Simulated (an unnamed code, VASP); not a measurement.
# SrFe2As2 in two plane-wave programs, part 2 of 2

Aim: how closely do two programs agree when they are given the same cell, functional and k mesh? The cell is taken from a series of VASP runs on this material, whose earlier steps may have relaxed, scaled or displaced it; both programs get it as it stands.

VASP 6.6.1 and the unnamed code.

So far: Starting point; VASP: relaxation of cell and atoms, PBEsol.

## (3) the unnamed code: relaxation of cell and atoms, PBEsol

Level of this step: the unnamed code beside VASP: Kohn-Sham DFT, plane waves, PBEsol (unnamed code).

The unnamed code runs on its default PAW (the set named soft_2) files.

The same cell, functional, mesh and smearing now go to the unnamed code, which takes its cutoff from its data sets.

input.yaml reads:

```yaml
crystal:
  lattice:
    - [0.0, 2.7826819461, 5.6033139921]
    - [2.7828282156, 0.0, 5.6033139921]
    - [2.7828282156, 2.7826819461, 0.0]
  atoms:
    - { symbol: Sr, position: [0.0, 0.0, 0.0] }
    - { symbol: As, position: [0.6457823035, 0.6457823035, 0.3542176965] }
    - { symbol: As, position: [0.3542176965, 0.3542176965, 0.6457823035] }
    - { symbol: Fe, position: [0.25, 0.25, 0.25], spin: 3.0 }
    - { symbol: Fe, position: [0.75, 0.75, 0.75], spin: -3.0 }
hamiltonian:
  xc: pbesol
  pseudopotentials: { kind: paw }
magnetization:
  spin_polarized: true
kpoints:
  mp_grid: { grid: [8, 8, 8] }
scf:
  occupations: { method: methfessel_paxton, width: 0.1 }
relax:
  f_tol: 0.01
  max_steps: 60
  cell: { stress_tol: 0.05 }
output:
  forces: true
  stress: true
```

The run is started by

```sh
dft run input.yaml --threads 4 --pin off --max-ram 9216MiB --backend cpu --events-out ev --progress --plain --runs-dir out
```

Numbers of over 12 decimals in the logs are rounded to 6 here.

The program printed:

```text
Engine: dft, x86_64-unknown-linux-gnu
Pseudopotentials: kind: paw
Pseudopotential: Sr, paw, valence charge 10, recommended cutoff 420 eV (normal), Sr.paw
Pseudopotential: As, paw, valence charge 15, recommended cutoff 420 eV (normal), As.paw
Pseudopotential: Fe, paw, valence charge 16, recommended cutoff 420 eV (normal), Fe.paw
Functional definition: PBEsol
  exchange = pbesol_x
  correlation = pbesol_c
Crystal: 5 atoms, lattice volume = 86.781 Å³
Basis set: ecut = 420 eV, 1695 PW (Γ), exchange–correlation on 90×90×54 points (8 copies of the dense FFT grid, shifted against one another)
Bands: 47, of which v1, the nominal top of the filled ones, is band 36 counted from 1 (35 counted from 0)
Symmetry: 4 space group operations
Space group: F222 (ITA 22), of the structure as read, at distance tolerance 4.4e-5 Å
Magnetic group: BNS 69.525 (UNI 623), of the structure as read, at distance tolerance 4.4e-5 Å
k-points: 95 of 512 (time reversal used)
Non-local potential: Sr, projectors of the file, l = 0: 3, l = 1: 2, l = 2: 2
Non-local potential: As, projectors of the file, l = 0: 2, l = 1: 2, l = 2: 3, l = 3: 1
Non-local potential: Fe, projectors of the file, l = 0: 3, l = 1: 2, l = 2: 3, l = 3: 1
PAW form: soft (Blöchl's): semilocal exchange-correlation on the pseudo side does not see the compensation charge
PAW frozen core: Sr, regenerated for the run's functional, and the local potential with it (the file was generated under x = pbe(κ = 0.804, μ = 0.219515), c = pbe(β = 0.066725))
PAW frozen core: As, regenerated for the run's functional, and the local potential with it (the file was generated under x = pbe(κ = 0.804, μ = 0.219515), c = pbe(β = 0.066725))
PAW frozen core: Fe, regenerated for the run's functional, and the local potential with it (the file was generated under x = pbe(κ = 0.804, μ = 0.219515), c = pbe(β = 0.066725))
PAW one-centre angular grid: Sr, 110 points (default); XC on 64 Gauss nodes
PAW one-centre angular grid: As, 590 points (default); XC on 64 Gauss nodes
PAW one-centre angular grid: Fe, 590 points (default); XC on 64 Gauss nodes
Initial density: superposition of atomic densities (chi_scale 0.1, normalization cell, long waves kept (reshape's long-wave potential 0.01 eV rms))
Starting moments: Σ|m| = 6 μB on 2 of 5 sites
Starting magnetic order: antiferromagnet; an inversion exchanges its spin sublattices: spin-degenerate at every k-point
Initial wavefunctions: pseudopotential atomic-orbital guess
Functional: x = pbesol(κ = 0.804, μ = 0.123457), c = pbesol(β = 0.046)
SCF iter   1: F=—  HF=-22016.518463 eV  |F-HF|=—  |Δ(HF+E_count)|=         —  Δρ=3.04e-2 (↑3.04e-2 ↓3.04e-2)  dr2=2.80e0  dr2_m=1.79e-1  M=0.001 μB ∫|m|=5.392 μB  β_m=0.30  ethr=3.10e-3  ⟨swp⟩=6.8  Hψ=37712  notcnv=0  defer=95
Mixer restart at iter 1: flushing history
preconditioner: auto → Kerker (q_TF=auto, 2.645 Å⁻¹)  [metal: Δε(μ)=0.005 eV  Ē_g=10.136 eV  σ=0.100 eV  W_gap=0.03  n_scr=32 (ndim 8)  ℏωp=23.2 eV  f_vac=0.000  D(μ)=6.00/eV (n_scr^D=62)]
spin=Collinear: Kerker preconditioning applied to the charge; magnetization (m = ρ↑ − ρ↓) channel mixes plain (no charge-response kernel on spin).
SCF iter   2: F=—  HF=-22016.433021 eV  |F-HF|=—  |Δ(HF+E_count)|=   8.54e-2  Δρ=2.30e-2 (↑2.30e-2 ↓2.30e-2)  dr2=1.27e0  dr2_m=2.03e-1  M=0.000 μB ∫|m|=5.181 μB  β_m=0.53  ethr=3.10e-3  ⟨swp⟩=2.0  Hψ=11808  notcnv=0  defer=604
SCF iter   3: F=—  HF=-22017.719507 eV  |F-HF|=—  |Δ(HF+E_count)|=    1.29e0  Δρ=2.25e-2 (↑2.25e-2 ↓2.25e-2)  dr2=6.02e-1  dr2_m=3.20e-1  M=0.000 μB ∫|m|=4.735 μB  β_m=0.77  ethr=1.76e-3  ⟨swp⟩=2.8  Hψ=12792  notcnv=0  defer=604
SCF iter   4: F=—  HF=-22018.443336 eV  |F-HF|=—  |Δ(HF+E_count)|=   7.24e-1  Δρ=2.08e-2 (↑2.08e-2 ↓2.08e-2)  dr2=8.44e-1  dr2_m=2.24e-1  M=0.000 μB ∫|m|=4.199 μB  β_m=0.35  ethr=8.36e-4  ⟨swp⟩=2.3  Hψ=11790  notcnv=0  defer=714
SCF iter   5: F=—  HF=-22018.723025 eV  |F-HF|=—  |Δ(HF+E_count)|=   2.80e-1  Δρ=1.41e-2 (↑1.41e-2 ↓1.40e-2)  dr2=1.31e-1  dr2_m=1.10e-1  M=0.000 μB ∫|m|=3.721 μB  β_m=0.63  ethr=8.36e-4  ⟨swp⟩=3.0  Hψ=13585  notcnv=0  defer=714
SCF iter   6: F=—  HF=-22019.178560 eV  |F-HF|=—  |Δ(HF+E_count)|=         —  Δρ=4.44e-2 (↑4.43e-2 ↓4.44e-2)  dr2=1.01e-1  dr2_m=1.53e0  M=0.000 μB ∫|m|=1.735 μB  β_m=1.00  ethr=1.82e-4  ⟨swp⟩=2.1  Hψ=17184  notcnv=0  defer=736
Mixer restart at iter 6: flushing history
SCF iter   7: F=—  HF=-22018.978405 eV  |F-HF|=—  |Δ(HF+E_count)|=   2.00e-1  Δρ=1.26e-2 (↑1.26e-2 ↓1.25e-2)  dr2=2.66e-1  dr2_m=4.62e-2  M=0.000 μB ∫|m|=1.457 μB  β_m=0.63  ethr=6.94e-5  ⟨swp⟩=3.0  Hψ=18383  notcnv=0  defer=736
SCF iter   8: F=—  HF=-22018.982795 eV  |F-HF|=—  |Δ(HF+E_count)|=   4.39e-3  Δρ=1.39e-2 (↑1.38e-2 ↓1.39e-2)  dr2=1.62e-1  dr2_m=9.44e-2  M=0.000 μB ∫|m|=1.192 μB  β_m=0.56  ethr=6.94e-5  ⟨swp⟩=3.0  Hψ=19699  notcnv=0  defer=788
SCF iter   9: F=—  HF=-22018.943001 eV  |F-HF|=—  |Δ(HF+E_count)|=   3.98e-2  Δρ=8.22e-3 (↑8.22e-3 ↓8.21e-3)  dr2=7.22e-3  dr2_m=5.32e-2  M=0.000 μB ∫|m|=1.133 μB  β_m=0.14  ethr=6.94e-5  ⟨swp⟩=2.0  Hψ=17069  notcnv=0  defer=788
[...]
SCF iter  27: F=—  HF=-22018.937280 eV  |F-HF|=—  |Δ(HF+E_count)|=   4.37e-8  S|Δr|=    0.00e0  Δρ=7.42e-6 (↑7.14e-6 ↓7.42e-6)  dr2=1.86e-7  dr2_m=2.02e-9  M=-0.000 μB ∫|m|=0.001 μB  β_m=0.85  ethr=1.07e-11  ⟨swp⟩=4.0  Hψ=25554  notcnv=0  recentre
SCF iter  28: F=—  HF=-22018.937280 eV  |F-HF|=—  |Δ(HF+E_count)|=   1.06e-8  S|Δr|=    0.00e0  Δρ=1.17e-6 (↑1.17e-6 ↓1.04e-6)  dr2=2.72e-9  dr2_m=6.58e-10  M=-0.000 μB ∫|m|=0.001 μB  β_m=0.89  ethr=1.07e-11  ⟨swp⟩=1.9  Hψ=25812  notcnv=0
SCF iter  29: F=-22018.937280 eV  HF=-22018.937280 eV  |F-HF|=1.12e-8  |Δ(HF+E_count)|=   2.76e-9  S|Δr|=    0.00e0  Δρ=1.80e-6 (↑1.80e-6 ↓1.64e-6)  dr2=1.12e-8  dr2_m=6.11e-11  M=-0.000 μB ∫|m|=0.000 μB  ethr=3.77e-12  ⟨swp⟩=3.2  Hψ=23522  notcnv=0
WARN: the starting moments were not kept: the SCF closed with an absolute magnetisation of 1.8e-4 μB, where they sum to 6 μB in size (2 sites). That is at most 0.1 of that sum. Measured as dr2_m measures the in/out step, that magnetisation stands 2.2e-8 eV from none, at or under the dr2_threshold of 1.0e-7 eV: it is no larger than a step whose dr2_m would equal this threshold. The system may hold no moment; this SCF  [...]
SCF 1 converged in 29 iterations: F = -22018.937280 eV  dr2 = 1.12e-8
  greatest PAW one-centre occupation: 1.001 electrons in one spin orbital (limit 2), on the Fe atom at site 3 (counted from 0), in its partial waves of l = 1
relax step   1: F+E_penalty+E_count = -22018.93727964 eV  Δ(F+E_penalty+E_count) = +0.000e0 eV  max|allowed force component| = 4.413e-2 eV/Å  Δτ_max = 0.0000 Å  P = -0.545 GPa  Ω = 86.781 Å³  (29 SCF iters, dr2 threshold 1.00e-7 eV, accepted)
[...]
relax step   2: F+E_penalty+E_count = -22018.93795839 eV  Δ(F+E_penalty+E_count) = -6.788e-4 eV  max|allowed force component| = 3.793e-2 eV/Å  Δτ_max = 0.0030 Å  P = -0.067 GPa  Ω = 86.351 Å³  energy of the carried Pulay correction = +1.025e-4 eV  (13 SCF iters, dr2 threshold 5.00e-7 eV, accepted)
[...]
relax step   3: F+E_penalty+E_count = -22018.93805307 eV  Δ(F+E_penalty+E_count) = -9.468e-5 eV  max|allowed force component| = 1.466e-3 eV/Å  Δτ_max = 0.0029 Å  P = -0.004 GPa  Ω = 86.394 Å³  energy of the carried Pulay correction = +9.211e-5 eV  (13 SCF iters, dr2 threshold 8.99e-8 eV, accepted)
[...]
relax step   4: F+E_penalty+E_count = -22018.93797369 eV  Δ(F+E_penalty+E_count) = +7.938e-5 eV  max|allowed force component| = 1.405e-3 eV/Å  Δτ_max = 0.0000 Å  P = -0.005 GPa  Ω = 86.394 Å³  stress off target by 7.49e-3 GPa  SCF on the basis re-selected at this cell (its energy is not comparable with the rows above)  (12 SCF iters)
basis re-selected at this cell: Δ(F+E_penalty+E_count) = +7.938e-5 eV, ΔP = -0.001 GPa vs the last step (what re-selecting the basis moved, of the pressure what is left beyond the Pulay correction that the steps carried, after the strain that the cell walked since its last selection, with what the two solves' SCF thresholds leave and, on support functions, any second-order correction that the steps lacked; it is no m [...]
SCF converged after 12 iterations
Stability not checked: this state was not tested for a lower state beside it, because cold or Methfessel-Paxton smearing, or corrected tetrahedra, fill the levels in a way that the test cannot read (fill_not_monotonic; see scf.lower_state_search)
Magnetization: 0.0000 μB (36.0000 up, 36.0000 down)
Absolute magnetization: 0.0000 μB (∫|ρ↑−ρ↓|, with the PAW one-centre terms)
Spin contamination: 0.0000 ħ² per cell (⟨S²⟩ above its minimum at these occupations)
Per-site moments (μB) at R_I (Å): [(-5.732486292231579e-9, 1.329026), (-6.338622485049837e-9, 0.942472), (-6.338622615327125e-9, 0.942472), (-2.595272716707122e-6, 0.942472), (2.990626698605517e-6, 0.942472)]
Free energy (F): -22018.937974 eV
Harris-Foulkes:  -22018.937974 eV  (|F-HF|=4.37e-11)
Internal energy: -22018.936204 eV  (E = F + TS)
E sigma→0 (E₀):  -22018.937531 eV
Entropy (-TS):   -0.001770 eV (-0.354 meV/atom)
Fermi energy:    13.787599 eV
Step filling:    the computed levels leave a gap of 0.0000 eV = 0.0 smearing widths at the electron count; against every level under it full and every level over it empty, smearing changes F+E_penalty+E_count by -1.621 meV and its σ→0 estimate by -1.179 meV
--- Per-component energies (eV) ---
  E_band       = -972.975108
  E_kinetic    = 1171.814912
  E_local      = -10576.747020  (includes V_loc(G=0)·N_el)
  E_nonlocal   = -694.456748
  E_hartree    = 4967.870433
  E_xc         = -568.734664
  E_vxc        = -630.297215  (∫ρ·V_xc dr)
  E_paw        = -8902.732138  (= ΣΔE_a)
  E_vpaw       = -179.032032  (= ΣTr[D̂ρ^β])
  E_aug_tail   = 0.001653  (compensation charges beyond the density's cutoff)
  E_ewald      = -7418.378241
  E_core_change = 2.425608  (= ΣΔE_core)
  E_smearing   = -0.001770  (= −TS)
  E_closure    = -0.000000  (closes the sum)
  Σ components = -22018.937974   (vs F -22018.937974, Δ=0.00e0)
--- Forces (eV/Å), atoms counted from 1 ---
  atom   1  Sr     0.00000000     0.00000000     0.00000000
  atom   2  As     0.00000000     0.00000000     0.00140455
  atom   3  As     0.00000000     0.00000000    -0.00140455
  atom   4  Fe     0.00000000     0.00000000     0.00000000
  atom   5  Fe     0.00000000     0.00000000     0.00000000
  max |Σ_I F_I| component: 0.00e0 eV/Å
--- Stress (GPa, compression-positive) ---
       -0.007073       0.000000       0.000000
        0.000000      -0.007490       0.000000
        0.000000       0.000000      -0.000321
  P = ⅓ Tr σ = -0.0050 GPa (-0.050 kbar)
--- Relaxed structure (3 steps of the walk, 3 accepted, 1 SCFs on fresh bases) ---
  F+E_penalty+E_count = -22018.93797369 eV   max|allowed force component| = 1.405e-3 eV/Å   (the final SCF, on the basis selected at the relaxed cell)
  cell:  # Å, volume = 86.3944 Å³
    - [0.0, 2.778096, 5.597093]
    - [2.778088, 0.0, 5.597093]
    - [2.778088, 2.778096, 0.0]
  atoms:
    - { symbol: Sr, position: [0.0, 0.0, 0.0] }
    - { symbol: As, position: [0.645771, 0.645771, 0.354229] }
    - { symbol: As, position: [0.354229, 0.354229, 0.645771] }
    - { symbol: Fe, position: [0.25, 0.25, 0.25] }
    - { symbol: Fe, position: [0.750000, 0.75, 0.750000] }
```

The job ended after 78 s (4 threads of Intel Xeon Platinum 8559C (Emerald Rapids), shared host; peak memory 0.92 GiB).

## (4) Differences

Known differences besides the potentials themselves: both relaxations stop at a tolerance, which leaves soft axes loose, and VASP keeps its plane-wave basis; the data sets hold 72 valence electrons in the unnamed code (default PAW (the set named soft_2) files) and 36 in VASP; the cutoff is 420 eV in the unnamed code and 450 eV in VASP; the unnamed code makes its cores anew for this functional, VASP keeps those of its PBE data sets; VASP leaves aspherical gradient terms in its spheres out (LASPH is not set), the unnamed code keeps them; the unnamed code adds a Pulay correction to the stress that steers its cell, VASP none. Total energies have different zeros and are not compared.

The two programs side by side:

```tsv
quantity	unnamed code	VASP	difference
volume (Å³)	86.39	86.78	-0.45 %
edge a after relaxation, in the typed setting (Å)	6.249	6.256	-0.12 %
edge c after relaxation, in the typed setting (Å)	3.929	3.935	-0.17 %
```

The walks stopped with 0.00 GPa left in the unnamed code and -0.05 GPa in VASP; each walk ends within a tolerance, so the volume difference is uncertain by about these residues over the bulk modulus, most in soft cells.

## (5) Results

* difference in volume (relaxation of cell and atoms, PBEsol): -0.45 %

**Reading.** The difference in volume is -0.45 % (relaxation of cell and atoms, PBEsol), within the 1.2 % picked in this series as the mark of a large difference, as far as the stopping tolerances let one tell. How closely two codes agree says nothing of how well the functional describes the real material.

[Lines on the potential files, build, host, timing and source positions are cut from VASP's logs without a mark.]

[Logs are printed without paths, hosts, clocks, repeated set-up lines and the standing remarks that a program may print on its own settings, such as how far it seeks lower states.]

[Hosts, paths, dates, database ids (printed as entryN), source tags and the programs' standing remarks are cut or masked in the printed files.]
